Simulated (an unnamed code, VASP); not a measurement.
# NbMoS4 in two plane-wave programs, part 2 of 3

Wanted: the spread between two codes on one cell, functional and k mesh.  The structure shown is the end of the VASP relaxation below.

VASP 6.6.1 and the unnamed code.

So far: The structure; VASP: relaxation, LDA.

### Step 3. The unnamed code: single point, LDA

Level of this step: the unnamed code beside VASP: Kohn-Sham DFT, plane waves, LDA (unnamed code).

The unnamed code runs on its default PAW (the set named soft_2) files.

The same cell, functional (in two slightly different forms), mesh and smearing now go to the unnamed code, which takes its cutoff from its data sets.

Contents of input.yaml:

```yaml
crystal:
  lattice:
    - [5.70306943, 0.0, 0.0]
    - [0.0, 3.28607481, 0.0]
    - [0.0, 0.0, 18.1184383]
  atoms:
    - { symbol: S, position: [0.98967186, 0.0, 0.58451705], spin: 0.6 }
    - { symbol: S, position: [0.50280792, 0.5, 0.58288716], spin: 0.6 }
    - { symbol: S, position: [0.50284379, 0.5, 0.41705172] }
    - { symbol: S, position: [0.98963334, 0.0, 0.41540558] }
    - { symbol: Mo, position: [0.66500255, 0.0, 0.49996021] }
    - { symbol: Nb, position: [0.15892995, 0.5, 0.49994103] }
hamiltonian:
  xc: lda
  pseudopotentials: { kind: paw }
magnetization:
  spin_polarized: true
kpoints:
  mp_grid: { grid: [4, 7, 1] }
scf:
  occupations: { method: gaussian, width: 0.05 }
  n_extra_bands: 5
efield:
  axis: 3
  dipole_correction: true
  ramp_width: 0.04
output:
  forces: true
  eigenvalues: true
```

Command:

```sh
$ dft run input.yaml --threads 4 --pin off --max-ram 9216MiB --backend cpu --events-out ev --progress --plain --runs-dir out
```

Numbers of over 12 decimals in the logs are rounded to 6 here.

What it wrote:

```text
Warning: the band count 31 (scf.n_extra_bands) hosts the net moment |M| = 1.2000 μB (N_el = 51) but caps the reachable moment at 2·n_bands − N_el = 11.0000 μB, below the 33 bands that the automatic rule leaves for it — a moment growing past the seed, or the majority channel's smearing tail, pins there with fewer empty majority states than that count leaves; raise or omit scf.n_extra_bands unless the cap is intended
scf.n_extra_bands = 5 over 26 filled bands (N_el = 51.0): the run solves 31 bands
Engine: dft, aarch64-unknown-linux-gnu
Pseudopotentials: kind: paw
Pseudopotential: S, paw, valence charge 6, recommended cutoff 420 eV (normal), S.paw
Pseudopotential: Mo, paw, valence charge 14, recommended cutoff 420 eV (normal), Mo.paw
Pseudopotential: Nb, paw, valence charge 13, recommended cutoff 420 eV (normal), Nb.paw
Functional definition: SPW92
  exchange = slater_x
  correlation = pw_c
Crystal: 6 atoms, lattice volume = 339.552 Å³
Basis set: ecut = 420 eV, 6649 PW (Γ)
Bands: 31, of which v1, the nominal top of the filled ones, is band 26 counted from 1 (25 counted from 0)
Symmetry: 2 space group operations
k-points: 12 of 28 (time reversal used)
Non-local potential: S, projectors of the file, l = 0: 2, l = 1: 2, l = 2: 2
Non-local potential: Mo, projectors of the file, l = 0: 3, l = 1: 2, l = 2: 2, l = 3: 1
Non-local potential: Nb, projectors of the file, l = 0: 3, l = 1: 2, l = 2: 2, l = 3: 1
PAW form: soft (Blöchl's): semilocal exchange-correlation on the pseudo side does not see the compensation charge
PAW frozen core: S, regenerated for the run's functional, and the local potential with it (the file was generated under x = pbe(κ = 0.804, μ = 0.219515), c = pbe(β = 0.066725))
PAW frozen core: Mo, regenerated for the run's functional, and the local potential with it (the file was generated under x = pbe(κ = 0.804, μ = 0.219515), c = pbe(β = 0.066725))
PAW frozen core: Nb, regenerated for the run's functional, and the local potential with it (the file was generated under x = pbe(κ = 0.804, μ = 0.219515), c = pbe(β = 0.066725))
PAW one-centre angular grid: S, 110 points (default); XC on 64 Gauss nodes
PAW one-centre angular grid: Mo, 590 points (default); XC on 64 Gauss nodes
PAW one-centre angular grid: Nb, 590 points (default); XC on 64 Gauss nodes
Initial density: superposition of atomic densities (neutral atoms: chi_scale 0, normalization atom)
Starting moments: Σ|m| = 1.2 μB on 2 of 6 sites
Initial wavefunctions: pseudopotential atomic-orbital guess
Functional: x = slater, c = lda
SCF iter   1: F=—  HF=-12770.497264 eV  |F-HF|=—  |Δ(HF+E_count)|=         —  Δρ=2.46e-2 (↑2.22e-2 ↓2.46e-2)  dr2=1.11e1  dr2_m=1.11e-1  M=0.030 μB ∫|m|=0.096 μB  β_m=0.31  ethr=3.10e-3  p=-0.000 e·Å  D=-2.85e-8 V/Å  ΔV_dip=0.00 eV  dr2_dipole=2.12e-1  V_vac-E_F(+/−)=6.34/6.34 eV  ⟨swp⟩=10.2  Hψ=4180  notcnv=0
Mixer restart at iter 1: flushing history
efield: sawtooth ramp at fractional position 0.9800 (placed from the atoms, in the widest stretch of the axis that holds none; the zero of the levels goes with the place), width 0.0400; the density the first Hamiltonian is built on has a dipole p = -0.000 e·Å; the dipole correction subtracts the counter field D = -2.85e-8 V/Å, which shifts the + side's vacuum level by +0.00 eV against the − side's; the planar-averaged density in the ramp window peaks in size at 1.3e-6 e/Å³
preconditioner: auto → Resta (q_TF=auto, 1.989 Å⁻¹)  ε∞=3.1  [insulator: Δε(μ)=0.060 eV  Ē_g=8.291 eV  σ=0.050 eV  W_gap=0.59  n_scr=34 (ndim 8)  ℏωp=11.9 eV  f_vac=0.626  D(μ)=1.53/eV (n_scr^D=4)  ε∞_Penn≈3.1  vacuum switching on, ρ_ref=5.0e-3 e/Å³]
spin=Collinear: Resta preconditioning applied to the charge; magnetization (m = ρ↑ − ρ↓) channel mixes plain (no charge-response kernel on spin).
SCF iter   2: F=—  HF=-12769.484141 eV  |F-HF|=—  |Δ(HF+E_count)|=    1.01e0  Δρ=1.20e-2 (↑9.88e-3 ↓1.20e-2)  dr2=1.98e0  dr2_m=5.42e-2  M=0.057 μB ∫|m|=0.092 μB  β_m=0.35  ethr=3.10e-3  p=0.090 e·Å  D=4.82e-2 V/Å  ΔV_dip=-0.87 eV  dr2_dipole=8.13e-2  V_vac-E_F(+/−)=6.52/7.39 eV  ⟨swp⟩=3.0  Hψ=1702  notcnv=0  defer=30
preconditioner: auto → LDOS  [metal: Δε(μ)=0.028 eV  Ē_g=7.684 eV  σ=0.050 eV  W_gap=0.30  n_scr=34 (ndim 8)  ℏωp=11.9 eV  f_vac=0.627  D(μ)=3.50/eV (n_scr^D=16)]
spin=Collinear: LDOS preconditioning applied to the charge; magnetization (m = ρ↑ − ρ↓) channel mixes plain (no charge-response kernel on spin).
density mixer auto → msr1: a metal under ldos (density of states about μ 0.95 of a free-electron gas's, 34 screened modes)
SCF iter   3: F=—  HF=-12769.427648 eV  |F-HF|=—  |Δ(HF+E_count)|=   5.65e-2  Δρ=7.27e-3 (↑6.36e-3 ↓7.27e-3)  dr2=5.13e-1  dr2_m=2.53e-2  M=0.030 μB ∫|m|=0.066 μB  β_m=0.48  ethr=3.10e-3  p=0.046 e·Å  D=2.44e-2 V/Å  ΔV_dip=-0.44 eV  dr2_dipole=1.36e-2  V_vac-E_F(+/−)=6.26/6.70 eV  ⟨swp⟩=2.2  Hψ=1261  notcnv=0  defer=30
SCF iter   4: F=—  HF=-12769.480502 eV  |F-HF|=—  |Δ(HF+E_count)|=   5.29e-2  Δρ=2.42e-3 (↑2.42e-3 ↓2.36e-3)  dr2=4.14e-2  dr2_m=3.39e-3  M=0.012 μB ∫|m|=0.029 μB  β_m=0.59  ethr=1.01e-3  p=0.008 e·Å  D=4.47e-3 V/Å  ΔV_dip=-0.08 eV  dr2_dipole=1.20e-4  V_vac-E_F(+/−)=6.34/6.42 eV  ⟨swp⟩=2.7  Hψ=1182  notcnv=0  defer=30
SCF iter   5: F=—  HF=-12769.477082 eV  |F-HF|=—  |Δ(HF+E_count)|=   3.42e-3  Δρ=5.03e-4 (↑4.93e-4 ↓5.03e-4)  dr2=3.51e-3  dr2_m=1.22e-4  M=0.003 μB ∫|m|=0.008 μB  β_m=0.63  ethr=8.12e-5  p=0.001 e·Å  D=6.86e-4 V/Å  ΔV_dip=-0.01 eV  dr2_dipole=4.09e-5  V_vac-E_F(+/−)=6.34/6.35 eV  ⟨swp⟩=2.1  Hψ=1275  notcnv=0  defer=30
SCF iter   6: F=—  HF=-12769.477371 eV  |F-HF|=—  |Δ(HF+E_count)|=   2.89e-4  Δρ=1.74e-4 (↑1.74e-4 ↓1.74e-4)  dr2=3.16e-4  dr2_m=4.82e-6  M=0.001 μB ∫|m|=0.002 μB  β_m=0.80  ethr=6.89e-6  p=-0.001 e·Å  D=-4.63e-4 V/Å  ΔV_dip=0.01 eV  dr2_dipole=1.68e-9  V_vac-E_F(+/−)=6.36/6.35 eV  ⟨swp⟩=2.0  Hψ=1179  notcnv=0  defer=30
SCF iter   7: F=—  HF=-12769.477561 eV  |F-HF|=—  |Δ(HF+E_count)|=   1.90e-4  Δρ=3.49e-5 (↑3.46e-5 ↓3.49e-5)  dr2=2.26e-5  dr2_m=3.60e-8  M=0.000 μB ∫|m|=0.000 μB  β_m=0.71  ethr=6.19e-7  p=0.000 e·Å  D=2.07e-4 V/Å  ΔV_dip=-0.00 eV  dr2_dipole=2.25e-6  V_vac-E_F(+/−)=6.35/6.36 eV  ⟨swp⟩=2.3  Hψ=1134  notcnv=0  defer=30
SCF iter   8: F=—  HF=-12769.477560 eV  |F-HF|=—  |Δ(HF+E_count)|=   8.51e-7  Δρ=1.12e-5 (↑1.12e-5 ↓1.01e-5)  dr2=1.59e-6  dr2_m=3.06e-8  M=0.000 μB ∫|m|=0.000 μB  β_m=0.74  ethr=4.43e-8  p=-0.000 e·Å  D=-9.86e-5 V/Å  ΔV_dip=0.00 eV  dr2_dipole=6.43e-8  V_vac-E_F(+/−)=6.36/6.35 eV  ⟨swp⟩=2.9  Hψ=1503  notcnv=0  defer=30
SCF iter   9: F=—  HF=-12769.477561 eV  |F-HF|=—  |Δ(HF+E_count)|=   7.14e-7  Δρ=3.36e-6 (↑3.27e-6 ↓3.36e-6)  dr2=1.28e-7  dr2_m=1.02e-8  M=0.000 μB ∫|m|=0.000 μB  β_m=0.73  ethr=3.11e-9  p=-0.000 e·Å  D=-3.86e-5 V/Å  ΔV_dip=0.00 eV  dr2_dipole=1.56e-8  V_vac-E_F(+/−)=6.36/6.35 eV  ⟨swp⟩=2.2  Hψ=1329  notcnv=0  defer=30
SCF iter  10: F=—  HF=-12769.477561 eV  |F-HF|=—  |Δ(HF+E_count)|=   9.08e-8  Δρ=1.14e-6 (↑1.05e-6 ↓1.14e-6)  dr2=1.48e-8  dr2_m=1.23e-9  M=0.000 μB ∫|m|=0.000 μB  β_m=0.76  ethr=2.51e-10  p=-0.000 e·Å  D=-5.62e-5 V/Å  ΔV_dip=0.00 eV  dr2_dipole=4.80e-10  V_vac-E_F(+/−)=6.36/6.35 eV  ⟨swp⟩=2.2  Hψ=1187  notcnv=0  defer=30
SCF iter  11: F=—  HF=-12769.477561 eV  |F-HF|=—  |Δ(HF+E_count)|=   8.35e-9  Δρ=4.26e-7 (↑3.64e-7 ↓4.26e-7)  dr2=1.46e-9  dr2_m=1.47e-10  M=0.000 μB ∫|m|=0.000 μB  β_m=0.78  ethr=2.90e-11  p=-0.000 e·Å  D=-5.47e-5 V/Å  ΔV_dip=0.00 eV  dr2_dipole=6.43e-13  V_vac-E_F(+/−)=6.36/6.35 eV  ⟨swp⟩=2.3  Hψ=1202  notcnv=0  defer=30
SCF iter  12: F=-12769.477561 eV  HF=-12769.477561 eV  |F-HF|=2.80e-10  |Δ(HF+E_count)|=   1.67e-9  Δρ=1.57e-7 (↑1.57e-7 ↓1.50e-7)  dr2=5.35e-10  dr2_m=2.26e-11  M=0.000 μB ∫|m|=0.000 μB  ethr=2.86e-12  p=-0.000 e·Å  D=-5.46e-5 V/Å  ΔV_dip=0.00 eV  dr2_dipole=1.00e-11  V_vac-E_F(+/−)=6.36/6.35 eV  ⟨swp⟩=10.0  Hψ=2827  notcnv=0
SCF 1 converged in 12 iterations: F = -12769.477561 eV  dr2 = 5.35e-10
  greatest PAW one-centre occupation: 0.999 electrons in one spin orbital (limit 2), on the Mo atom at site 4 (counted from 0), in its partial waves of l = 0
WARN: the starting moments were not kept: the SCF closed with an absolute magnetisation of 1.1e-5 μB, where they sum to 1.2 μB in size (2 sites). That is at most 0.1 of that sum. Measured as dr2_m measures the in/out step, that magnetisation stands 1.2e-11 eV from none, at or under the dr2_threshold of 1.0e-7 eV: it is no larger than a step whose dr2_m would equal this threshold. The system may hold no moment; this S [...]
SCF converged after 12 iterations
Magnetization: 0.0000 μB (25.5000 up, 25.5000 down)
Absolute magnetization: 0.0000 μB (∫|ρ↑−ρ↓|, with the PAW one-centre terms)
Spin contamination: 0.0000 ħ² per cell (⟨S²⟩ above its minimum at these occupations)
Per-site moments (μB) at R_I (Å): [(-3.910571220384534e-7, 0.991340), (-3.398373230747472e-7, 0.994522), (-2.529867823491889e-7, 0.994403), (-2.7146943509229493e-7, 0.991260), (3.0440085194573403e-6, 0.991260), (2.827371508526798e-6, 1.008538)]
Free energy (F): -12769.477561 eV
Harris-Foulkes:  -12769.477561 eV  (|F-HF|=2.80e-10)
Internal energy: -12769.474312 eV  (E = F + TS)
E sigma→0 (E₀):  -12769.475936 eV
Entropy (-TS):   -0.003249 eV (-0.541 meV/atom)
Fermi energy:    -1.198158 eV
Dipole field:    D = -0.000058 V/Å  (p = -0.000109 e·Å, saw-weighted, corrected)
Work function:   Φ+ = 6.3558 eV   Φ− = 6.3547 eV
Levels:          The Fermi level and band energies are counted from a zero that moves with the ramp; work functions are not
--- Per-component energies (eV) ---
  E_band       = -853.358325
  E_kinetic    = 1265.571157
  E_local      = -25332.273171  (includes V_loc(G=0)·N_el)
  E_nonlocal   = 387.812502
  E_hartree    = 11948.588717
  E_xc         = -742.208709
  E_vxc        = -792.633517  (∫ρ·V_xc dr)
  E_paw        = -8328.845572  (= ΣΔE_a)
  E_vpaw       = -279.012592  (= ΣTr[D̂ρ^β])
  E_aug_tail   = 0.000036  (compensation charges beyond the density's cutoff)
  E_efield     = 0.000000  (sawtooth field / dipole correction)
  E_vefield    = -0.000000  (∫n·V_field dr)
  E_ewald      = 8030.369427
  E_core_change = 1.511301  (= ΣΔE_core)
  E_smearing   = -0.003249  (= −TS)
  E_closure    = -0.000000  (closes the sum)
  Σ components = -12769.477561   (vs F -12769.477561, Δ=0.00e0)
--- Forces (eV/Å), atoms counted from 1 ---
  atom   1  S      0.05022901    -0.00000000    -0.15830007
  atom   2  S     -0.05682090    -0.00000000    -0.07945363
  atom   3  S     -0.05736473    -0.00000000     0.07366460
  atom   4  S      0.05060552    -0.00000000     0.15310393
  atom   5  Mo     0.00420097    -0.00000000     0.00472894
  atom   6  Nb     0.00927913    -0.00000000     0.00629211
  max |Σ_I F_I| component: 1.29e-4 eV/Å
--- Band table (eV; the first three rows and the last of 24) ---
  k-point 0 ↑: bands = [... 22 lower, -2.2977, -2.2012, -1.4246, -0.4220, 1.2725, 1.6504, 1.7104, 1.7452, ... 1 higher]
  k-point 1 ↑: bands = [... 22 lower, -2.4369, -1.8923, -1.2869, -0.6155, 1.0804, 1.5305, 1.7024, 1.9906, ... 1 higher]
  k-point 2 ↑: bands = [... 22 lower, -2.7131, -1.7903, -1.3893, -0.9056, 0.5630, 1.4588, 1.5777, 1.6971, ... 1 higher]
  k-point 11 ↓: bands = [... 22 lower, -2.3967, -2.2909, -1.5505, -1.3994, 0.9489, 1.6239, 1.7259, 2.3167, ... 1 higher]
```

Run time: 7.7 s. Hardware: 4 threads of Arm Neoverse V2, shared host; peak memory 0.67 GiB; 29 s of CPU time.

The column dr2 measures how far the density is from self-consistency, as an energy; F and HF (Harris–Foulkes) agree once it is small.

### Step 4. Differences

Known differences besides the PAW data sets themselves: the two LDA forms differ slightly; the data sets hold 51 valence electrons in the unnamed code (default PAW (the set named soft_2) files) and 41 in VASP; the cutoff is 420 eV in the unnamed code and 300 eV in VASP (PREC = Normal); the unnamed code makes its cores anew for this functional, VASP keeps those of its LDA data sets. Total energies have different zeros and are not compared.

At this near-relaxed geometry the largest component of a force difference is 155 meV/Å.

### Step 5. What moves the difference

The difference is large enough to ask for its cause, so further runs change the set-up of one program at a time, as the table lists.

```tsv
run	r.m.s. force difference (meV/Å)
as above	66
The unnamed code's larger PAW set (cutoff 770 eV)	65
norm-conserving potentials (cutoff 1116 eV)	63
```

Wall times of the further runs, in the table's order: the unnamed code 34 s and the unnamed code 55 s, on 4 threads of Arm Neoverse V2, shared host.

### Step 6. VASP: band structure, LDA

Levels along a path test the potential and the projectors away from the mesh points.

Contents of INCAR:

```
SYSTEM = NbMoS4
PREC = Normal
ENCUT = 300
EDIFF = 1E-06
NELM = 120
ISMEAR = 0
SIGMA = 0.05
LREAL = .FALSE.
ALGO = Fast
GGA = CA
NBANDS = 39
ISPIN = 2
MAGMOM = 0.6 0.6 0 0 0 0
LMAXMIX = 4
LORBIT = 11
LWAVE = .TRUE.
LCHARG = .TRUE.
IDIPOL = 3
LDIPOL = .TRUE.
DIPOL = 0.5 0.5 0.5
LVHAR = .TRUE.
LVACPOTAV = .TRUE.
LELF = .TRUE.
NEDOS = 1500
```

Contents of POSCAR:

```
NbMoS4
1.0
    5.7030694290      0.0000000000      0.0000000000
    0.0000000000      3.2860748100      0.0000000000
    0.0000000000      0.0000000000     18.1184382997
S Mo Nb
4 1 1
Direct
    0.9896718587      0.0000000000      0.5845170483
    0.5028079186      0.5000000000      0.5828871562
    0.5028437931      0.5000000000      0.4170517239
    0.9896333434      0.0000000000      0.4154055805
    0.6650025507      0.0000000000      0.4999602134
    0.1589299545      0.5000000000      0.4999410347
```

Contents of KPOINTS:

```
Automatic mesh
0
Gamma
4 7 1
0 0 0
```

Contents of KPOINTS_OPT:

```
Line mode
14
Line-mode
Reciprocal
  0.00000000   0.00000000   0.00000000 GAMMA
 -0.50000000   0.00000000   0.00000000 X

 -0.50000000   0.00000000   0.00000000 X
 -0.50000000  -0.50000000   0.00000000 S

 -0.50000000  -0.50000000   0.00000000 S
  0.00000000  -0.50000000   0.00000000 Y

  0.00000000  -0.50000000   0.00000000 Y
  0.00000000   0.00000000   0.00000000 GAMMA

  0.00000000   0.00000000   0.00000000 GAMMA
 -0.50000000  -0.50000000   0.00000000 S
```

Potentials, in the order of the species: S, Mo and Nb_pv (LDA family, release 64).

Command:

```sh
$ mpirun -np 2 vasp_std
```

What it wrote:

```text
[banner, memory and clock lines left out]
running    2 mpi-ranks, on    1 nodes
[...]
LDA part: xc-table for (Slater(with rela. corr.)+CA(PZ))
 , standard interpolation
|                                                                             |
|           W    W    AA    RRRRR   N    N  II  N    N   GGGG   !!!           |
|           W    W   A  A   R    R  NN   N  II  NN   N  G    G  !!!           |
|           W    W  A    A  R    R  N N  N  II  N N  N  G       !!!           |
|           W WW W  AAAAAA  RRRRR   N  N N  II  N  N N  G  GGG   !            |
|           WW  WW  A    A  R   R   N   NN  II  N   NN  G    G                |
|           W    W  A    A  R    R  N    N  II  N    N   GGGG   !!!           |
|                                                                             |
|     The number of bands has been changed from the values supplied in        |
|     The orbitals not found in the WAVECAR file will be initialized with     |
|     random numbers, which is usually adequate. For correlated               |
[...]
1 F= -.47800050E+02 E0= -.47798337E+02  d E =-.342450E-02  mag=    -0.0001
 Start KPOINTS_OPT (optional k-point list driver)
k-point batch [1-12\70]
       N       E                     dE             ncg
DAV:   1    -0.250998190451E+04   -0.43300E+04     2144
DAV:   2    -0.524152936496E+04   -0.27315E+04     2416
DAV:   3    -0.553333006055E+04   -0.29180E+03     2448
DAV:   4    -0.554283075515E+04   -0.95007E+01     2592
DAV:   5    -0.554305091967E+04   -0.22016E+00     2568
DAV:   6    -0.554305837329E+04   -0.74536E-02     2768
DAV:   7    -0.554305859685E+04   -0.22357E-03     2688
DAV:   8    -0.554305860489E+04   -0.80407E-05     2432
DAV:   9    -0.554305860496E+04   -0.72996E-07     1608
[...]
k-point batch [61-70\70]
       N       E                     dE             ncg
DAV:   1    -0.198277795594E+04   -0.10024E+05     1760
DAV:   2    -0.422624726783E+04   -0.22435E+04     2224
DAV:   3    -0.443564359677E+04   -0.20940E+03     2056
DAV:   4    -0.444150248337E+04   -0.58589E+01     2208
DAV:   5    -0.444163574643E+04   -0.13326E+00     2104
DAV:   6    -0.444164139240E+04   -0.56460E-02     2248
DAV:   7    -0.444164167712E+04   -0.28472E-03     2136
DAV:   8    -0.444164169190E+04   -0.14780E-04     2136
DAV:   9    -0.444164169277E+04   -0.86608E-06     1560
 writing wavefunctions
```

(Part 2 of 3 ends here.)

[Lines on the potential files, build, host, timing and source positions are cut from VASP's logs without a mark.]

[Logs are printed without paths, hosts, clocks, repeated set-up lines and the standing remarks that a program may print on its own settings, such as how far it seeks lower states.]

[Hosts, paths, dates, database ids (printed as entryN), source tags and the programs' standing remarks are cut or masked in the printed files.]
